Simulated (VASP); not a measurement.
# ScCu (P4mm) in VASP: a series of runs

ScCu is run at these levels: r2SCAN; tasks: single point.

All numbers are computed with VASP 6.6.1; they aren't measurements. Logs are shortened: lines on timing, memory, paths and dates and some standing lists are left out, and cuts for length are marked.

## 1. The cell of the first run

It takes space group P4mm (No. 99, tetragonal). Conventional cell: a = 3.256 Å, b = 3.256 Å, c = 3.256 Å, α = 90.00°, β = 90.00°, γ = 90.00°. Sc (site symmetry 4mm) has 8 Cu at 2.71 to 2.94 Å and 6 Sc at 3.26 Å within 3.6 Å. Within 3.6 Å of Cu (site symmetry 4mm) lie 8 Sc at 2.71 to 2.94 Å and 6 Cu at 3.26 Å.

## 2. Single point, r2SCAN (all Cu atoms moved -0.200 Å, as atom 2 along Cartesian [0 0 1])

POSCAR reads:

```
ScCu
1.0
    3.2560000000      0.0000000000      0.0000000000
    0.0000000000      3.2560000000      0.0000000000
    0.0000000000      0.0000000000      3.2560000000
Sc Cu
1 1
Direct
    0.5000000000      0.5000000000      0.5000000000
    0.0000000000      0.0000000000     -0.0614250614
```

INCAR.step1 reads:

```
ALGO = Normal
EDIFF = 1E-4
ENCUT = 520
GGA = PE
ISMEAR = 0
LASPH = T
LCHARG = F
LREAL = F
LWAVE = T
NBANDS = 18
NELM = 80
PREC = Accurate
SIGMA = 0.15
```

INCAR.step2 reads:

```
ALGO = Normal
EDIFF = 1E-7
ENCUT = 520
ISIF = 2
ISMEAR = 0
ISTART = 1
LASPH = T
LCHARG = T
LELF = T
LMIXTAU = T
LREAL = F
LVHAR = T
LWAVE = F
METAGGA = R2SCAN
NBANDS = 18
NELM = 80
PREC = Accurate
SIGMA = 0.15
```

KPOINTS reads:

```
k-points
0
Gamma
  14 14 14
```

Potentials or basis: VASP PAW PBE potentials, release 64 (Sc_sv, Cu).

On the command line:

```
> cat potpaw_PBE.64/Sc_sv/POTCAR potpaw_PBE.64/Cu/POTCAR > POTCAR
> cp INCAR.step1 INCAR
> mpirun -np 1 vasp_std > vasp.out
> cp INCAR.step2 INCAR
> mpirun -np 1 vasp_std > vasp.out
```

OUTCAR:

```text
EDIFF = 1E-7
   ENCUT = 520
   ISIF = 2
   ISMEAR = 0
   ISTART = 1
   LASPH = T
   LREAL = F
   METAGGA = R2SCAN
   NELM = 80
   PREC = Accurate

 ion  position               nearest neighbor table
   1  0.500  0.500  0.500-   2 2.71   2 2.71   2 2.71   2 2.71   2 2.94   2 2.94   2 2.94   2 2.94

   2  0.000  0.000  0.939-   1 2.71   1 2.71   1 2.71   1 2.71   1 2.94   1 2.94   1 2.94   1 2.94

  LATTYP: Found a simple cubic cell.
 ALAT       =     3.2560000000

  Lattice vectors:

 A1 = (   3.2560000000,   0.0000000000,   0.0000000000)
 A2 = (   0.0000000000,   3.2560000000,   0.0000000000)
 A3 = (   0.0000000000,   0.0000000000,   3.2560000000)

Analysis of symmetry for initial positions (statically):
=====================================================================
 Subroutine PRICEL returns:
 Original cell was already a primitive cell.

 Routine SETGRP: Setting up the symmetry group for a
 simple cubic supercell.

 Subroutine GETGRP returns: Found  8 space group operations
 (whereof  8 operations were pure point group operations)
 out of a pool of 48 trial point group operations.

The static configuration has the point symmetry C_4v.

Analysis of symmetry for dynamics (positions and initial velocities):
=====================================================================
 Subroutine PRICEL returns:
 Original cell was already a primitive cell.

 Routine SETGRP: Setting up the symmetry group for a
 simple cubic supercell.

 Subroutine GETGRP returns: Found  8 space group operations
 (whereof  8 operations were pure point group operations)
 out of a pool of 48 trial point group operations.

The dynamic configuration has the point symmetry C_4v.

 Subroutine INISYM returns: Found  8 space group operations
 (whereof  8 operations are pure point group operations),
 and found     1 'primitive' translations

----------------------------------------------------------------------------------------

                                     Primitive cell

  volume of cell :      34.5186

  direct lattice vectors                    reciprocal lattice vectors
     3.256000000  0.000000000  0.000000000     0.307125307  0.000000000  0.000000000
     0.000000000  3.256000000  0.000000000     0.000000000  0.307125307  0.000000000
     0.000000000  0.000000000  3.256000000     0.000000000  0.000000000  0.307125307

  length of vectors
     3.256000000  3.256000000  3.256000000     0.307125307  0.307125307  0.307125307

  position of ions in fractional coordinates (direct lattice)
     0.500000000  0.500000000  0.500000000
     0.000000000  0.000000000  0.938574939

  ion indices of the primitive-cell ions
   primitive index   ion index
                 1           1
                 2           2

----------------------------------------------------------------------------------------

 KPOINTS: k-points

Automatic generation of k-mesh.
 Grid dimensions read from file:
 generate k-points for:   14   14   14

 Generating k-lattice:

  Cartesian coordinates                     Fractional coordinates (reciprocal lattice)
     0.021937522  0.000000000  0.000000000     0.071428571  0.000000000  0.000000000
     0.000000000  0.021937522  0.000000000     0.000000000  0.071428571  0.000000000
     0.000000000  0.000000000  0.021937522     0.000000000  0.000000000  0.071428571

  Length of vectors
     0.021937522  0.021937522  0.021937522

  Shift w.r.t. Gamma in fractional coordinates (k-lattice)
     0.000000000  0.000000000  0.000000000

 Subroutine IBZKPT returns following result:
 ===========================================

 Found    288 irreducible k-points:

 Following reciprocal coordinates:
            Coordinates               Weight
  0.000000  0.000000  0.000000      1.000000
  0.071429  0.000000  0.000000      4.000000
  0.000000  0.000000  0.071429      2.000000
  0.142857  0.000000  0.000000      4.000000
  0.000000  0.000000  0.142857      2.000000
  0.214286  0.000000  0.000000      4.000000
[... 16 lines left out ...]
  0.071429  0.000000  0.214286      8.000000
  0.285714  0.071429  0.000000      8.000000
 [... further k-points ...]
   k-points           NKPTS =    288   k-points in BZ     NKDIM =    288   number of bands    NBANDS=     18
   number of dos      NEDOS =    301   number of ions     NIONS =      2
   total plane-waves  NPLWV =  13824
   dimension x,y,z NGX =    24 NGY =   24 NGZ =   24
   dimension x,y,z NGXF=    48 NGYF=   48 NGZF=   48
   ions per type =               1   1
   NGX,Y,Z   is equivalent  to a cutoff of  12.25, 12.25, 12.25 a.u.
   NGXF,Y,Z  is equivalent  to a cutoff of  24.51, 24.51, 24.51 a.u.
 SYSTEM =  unknown system
   PREC   = accura    normal or accurate (medium, high low for compatibility)
   ISTART =      1    job   : 0-new  1-cont  2-samecut
   ICHARG =      0    charge: 1-file 2-atom 10-const
   ISPIN  =      1    spin polarized calculation?
   LNONCOLLINEAR =      F non collinear calculations
   LSORBIT =      F    spin-orbit coupling
   LASPH  =      T    aspherical Exc in radial PAW
   ENCUT  =  520.0 eV  38.22 Ry    6.18 a.u.   6.05  6.05  6.05*2*pi/ulx,y,z
   NELM   =     80;   NELMIN=  2; NELMDL=  0     # of ELM steps
   EDIFF  = 0.1E-06   stopping-criterion for ELM
   LREAL  =      F    real-space projection
   EDIFFG = 0.1E-05   stopping-criterion for IOM
   NSW    =      0    number of steps for IOM
   IBRION =     -1    ionic relax: 0-MD 1-quasi-New 2-CG
   NFREE  =      0    steps in history (QN), initial steepest desc. (CG)
   ISIF   =      2    stress and relaxation
   ISYM   =      2    0-nonsym 1-usesym 2-fastsym
   POTIM  = 0.5000    time-step for ionic-motion
   TEBEG  =    0.0;   TEEND  =   0.0 temperature during run
   PSTRESS=    0.0 pullay stress
   NELECT =      22.0000    total number of electrons
   NUPDOWN=      -1.0000    fix difference up-down
   EMIN   =  10.00;   EMAX   =-10.00  energy-range for DOS
   EFERMI =   0.00;   METHOD = LEGACY
   ISMEAR =     0;   SIGMA  =   0.15  broadening in eV -4-tet -1-fermi 0-gaus
   EFERMI_NEDOS =   21; number of points for ismear=-14 and -15
   IALGO  =     38    algorithm
   IMIX   =      4    mixing-type and parameters
     AMIX     =   0.40;   BMIX     =  1.00
     AMIX_MAG =   1.60;   BMIX_MAG =  1.00
  volume/ion in A,a.u.               =      17.26       116.47
  Fermi-wavevector in a.u.,A,eV,Ry     =   1.408850  2.662340 27.005625  1.984857
  Thomas-Fermi vector in A             =   2.530966
   LORBIT       =      0    0 simple, 1 ext, 2 COOP (PROOUT), +10 PAW based schemes
   METAGGA = R2SCAN    functional components
   LHFCALC =     F    Hartree Fock is set to
   AEXX    =    0.0000 exact exchange contribution
   IVDW    =     0    specifies the selected vdW correction
   LEPSILON=     F    determine dielectric tensor
   LRPA    =     F    only Hartree local field effects (RPA)
 non-spin polarized calculation
 Gauss-broadening in eV      SIGMA  =   0.15
  energy-cutoff  :      520.00
  volume of cell :       34.52
 maximum number of plane-waves:       952
   NGX = 13   NGY = 13   NGZ = 13

 number of electron      21.9999972 magnetization

 Free energy of the ion-electron system (eV)
  ---------------------------------------------------
  ext. energy  EPLUGINS =         0.00000000
  ---------------------------------------------------
  free energy    TOTEN  =       -22.67780370 eV

  energy without entropy =      -22.66363255  energy(sigma->0) =      -22.67071813

 E-fermi :   5.4746     XC(G=0): -11.9743

 val. band max:        5.4699743516   @ k =   0.4286   0.4286   0.0714
 cond. band min:       5.4783980882   @ k =   0.2143   0.0000   0.2857
 fundamental gap:      0.0084237366
 Fermi energy:         5.4746491132

 k-point     1 :       0.0000    0.0000    0.0000
  band No.  band energies     occupation
      1     -46.3369      2.00000
      2     -23.8868      2.00000
      3     -23.8839      2.00000
      4     -23.8839      2.00000
      5      -1.9966      2.00000
      6       1.4157      2.00000
[... 10 lines left out ...]
     17      12.5981      0.00000
     18      12.8322      0.00000

 k-point     2 :       0.0714    0.0000    0.0000
  band No.  band energies     occupation
      1     -46.3359      2.00000
      2     -23.8960      2.00000
      3     -23.8857      2.00000
      4     -23.8829      2.00000
      5      -1.9093      2.00000
      6       1.4378      2.00000
[... 10 lines left out ...]
     17      12.8328      0.00000
     18      13.0527      0.00000

 k-point     3 :       0.0000    0.0000    0.0714
  band No.  band energies     occupation
      1     -46.3359      2.00000
      2     -23.8987      2.00000
      3     -23.8829      2.00000
      4     -23.8829      2.00000
      5      -1.9098      2.00000
      6       1.4337      2.00000
[... 10 lines left out ...]
     17      12.8265      0.00000
     18      12.8265      0.00000

 k-point     4 :       0.1429    0.0000    0.0000
  band No.  band energies     occupation
      1     -46.3328      2.00000
      2     -23.9295      2.00000
      3     -23.8829      2.00000
      4     -23.8801      2.00000
      5      -1.6511      2.00000
      6       1.4984      2.00000
[... 375 lines left out ...]
      4     -23.8750      2.00000
      5      -1.1546      2.00000
      6       1.5916      2.00000
[... 10 lines left out ...]
     17      13.8273      0.00000
     18      14.4270      0.00000

 k-point    23 :       0.0714    0.0000    0.2143
  band No.  band energies     occupation
      1     -46.3274      2.00000
      2     -23.9783      2.00000
      3     -23.8877      2.00000
      4     -23.8750      2.00000
      5      -1.1586      2.00000
      6       1.5762      2.00000
[... 10 lines left out ...]
     17      13.7406      0.00000
     18      14.3980      0.00000

 k-point    24 :       0.2857    0.0714    0.0000
  band No.  band energies     occupation
      1     -46.3225      2.00000
      2     -24.0289      2.00000
      3     -23.8830      2.00000
      4     -23.8731      2.00000
      5      -0.6071      2.00000
      6       1.6913      2.00000
[... 10 lines left out ...]
     17      14.6322      0.00000
     18      15.3621      0.00000

 [... further k-points ...]
[... 5 lines left out ...]
  --------------------------------------------------------------------------------------
  -------------------------------------------------------------------------------------
  Total       -0.0028739     -0.0028739     -0.1201800      0.0000000     -0.0000000      0.0000000
  in kB       -0.1333918     -0.1333918     -5.5781447      0.0000000     -0.0000000      0.0000000
  external PRESSURE =      -1.9483095 kB  Pullay stress =       0.0000000 kB

 VOLUME and BASIS-vectors are now :
 -----------------------------------------------------------------------------
  energy-cutoff  :      520.00
  volume of cell :       34.52
      direct lattice vectors                 reciprocal lattice vectors
     3.256000000  0.000000000  0.000000000     0.307125307  0.000000000  0.000000000
     0.000000000  3.256000000  0.000000000     0.000000000  0.307125307  0.000000000
     0.000000000  0.000000000  3.256000000     0.000000000  0.000000000  0.307125307

 POSITION                                       TOTAL-FORCE (eV/Angst)
 -----------------------------------------------------------------------------------
      1.62800      1.62800      1.62800        -0.000000      0.000000     -0.701046
      0.00000      0.00000      3.05600         0.000000     -0.000000      0.701046
 -----------------------------------------------------------------------------------
    total drift:                                0.000000      0.000000     -0.001949

  FREE ENERGIE OF THE ION-ELECTRON SYSTEM (eV)
  ---------------------------------------------------
  free  energy   TOTEN  =       -22.6778037033 eV

  energy  without entropy=      -22.6636325505  energy(sigma->0) =      -22.67071813
```

Wall time 16 min (1 thread of Oxide Virtual Turin-like, shared host); peak memory 0.26 GiB.

What came out:

| Item | Value |
| --- | --- |
| Free energy | -22.6778 eV |
| Pressure | -0.2 GPa |
| Largest force | 0.701 eV/Å |
| Band gap on the k mesh | zero (bands 11 and 12 overlap by 2.08 eV) |

Forces in eV/Å, atoms in the order of the input:
```
Sc   0.000  0.000 -0.701
Cu   0.000  0.000  0.701
```

Caveat: the cell differs from its parent crystal (all Cu atoms moved -0.200 Å, as atom 2 along Cartesian [0 0 1]); the PAW data sets were made with another functional, which shifts forces and pressure a little.

## 3. Single point, r2SCAN (all Cu atoms moved +0.150 Å, as atom 2 along Cartesian [0 0 1])

POSCAR, as its differences from that of step 2:

```diff
@@ -9,2 +9,2 @@
     0.5000000000      0.5000000000      0.5000000000
-    0.0000000000      0.0000000000     -0.0614250614
+    0.0000000000      0.0000000000      0.0460687961
```

INCAR.step1 reads:

```
SYSTEM = ScCu
PREC     = Accurate       ! precision mode
ENCUT    = 520            ! plane-wave cutoff, eV
ISMEAR   = 0              ! smearing method
SIGMA    = 0.15           ! smearing width, eV
LREAL    = .FALSE.        ! projectors in reciprocal space
LASPH    = .TRUE.         ! aspherical terms in the spheres
NELM     = 100            ! most SCF steps
NBANDS   = 18             ! bands
GGA      = PE             ! functional
ALGO     = Normal         ! electronic algorithm
EDIFF    = 1E-4           ! SCF threshold, eV
LWAVE    = .TRUE.         ! write WAVECAR
LCHARG   = .FALSE.        ! write CHGCAR
```

INCAR.step2 reads:

```
SYSTEM = ScCu
PREC     = Accurate       ! precision mode
ENCUT    = 520            ! plane-wave cutoff, eV
EDIFF    = 1E-6           ! SCF threshold, eV
ISMEAR   = 0              ! smearing method
SIGMA    = 0.15           ! smearing width, eV
LREAL    = .FALSE.        ! projectors in reciprocal space
LASPH    = .TRUE.         ! aspherical terms in the spheres
NELM     = 100            ! most SCF steps
ALGO     = Normal         ! electronic algorithm
ISIF     = 2              ! what is computed and relaxed
LWAVE    = .FALSE.        ! write WAVECAR
LCHARG   = .TRUE.         ! write CHGCAR
METAGGA  = R2SCAN         ! meta-GGA
LMIXTAU  = .TRUE.       
LELF     = .TRUE.         ! ELF
LVHAR    = .TRUE.       
NBANDS   = 18             ! bands
ISTART   = 1
```

KPOINTS reads:

```
regular mesh
0
G
  14 14 14
  0 0 0
```

Potentials or basis: VASP PAW PBE potentials, release 64 (Sc_sv, Cu).

On the command line:

```
> cat potpaw_PBE.64/Sc_sv/POTCAR potpaw_PBE.64/Cu/POTCAR > POTCAR
> cp INCAR.step1 INCAR
> mpirun -np 1 vasp_std > vasp.out
> cp INCAR.step2 INCAR
> mpirun -np 1 vasp_std > vasp.out
```

Run time: 11 min. Hardware: 1 thread of Oxide Virtual Turin-like, shared host; peak memory 0.27 GiB.

Results (log left out):

* Free energy: -22.7084 eV
* Pressure: -0.5 GPa
* Largest force: 0.527 eV/Å
* Band gap on the k mesh: zero (bands 11 and 12 overlap by 2.14 eV)

Forces on the atoms (eV/Å):
```
Sc   0.000  0.000  0.527
Cu   0.000  0.000 -0.527
```

Stress tensor (GPa, compression positive):
```
-0.40  0.00  0.00
 0.00 -0.40  0.00
 0.00  0.00 -0.66
```

Levels at points of the mesh, in eV from the Fermi level:
| k point | band 9 | band 10 | band 11 | band 12 | band 13 | band 14 |
| --- | --- | --- | --- | --- | --- | --- |
| (0.00, 0.00, 0.00) | -3.12 | -3.12 | 0.63 | 0.72 | 3.39 | 3.39 |
| (0.50, 0.00, 0.00) | -3.26 | -3.04 | -2.22 | 0.55 | 1.57 | 1.62 |
| (0.00, 0.00, 0.50) | -3.24 | -3.05 | -2.21 | 0.55 | 1.57 | 1.57 |
| (0.50, 0.50, 0.00) | -2.79 | -1.90 | 0.03 | 0.03 | 1.06 | 2.69 |
| (0.00, 0.50, 0.50) | -2.79 | -1.85 | -0.02 | 0.03 | 1.16 | 2.70 |
| (0.50, 0.50, 0.50) | -2.77 | -1.54 | -1.51 | -1.51 | 3.39 | 4.19 |

Caveat: the cell differs from its parent crystal (all Cu atoms moved +0.150 Å, as atom 2 along Cartesian [0 0 1]); the PAW data sets were made with another functional, which shifts forces and pressure a little.
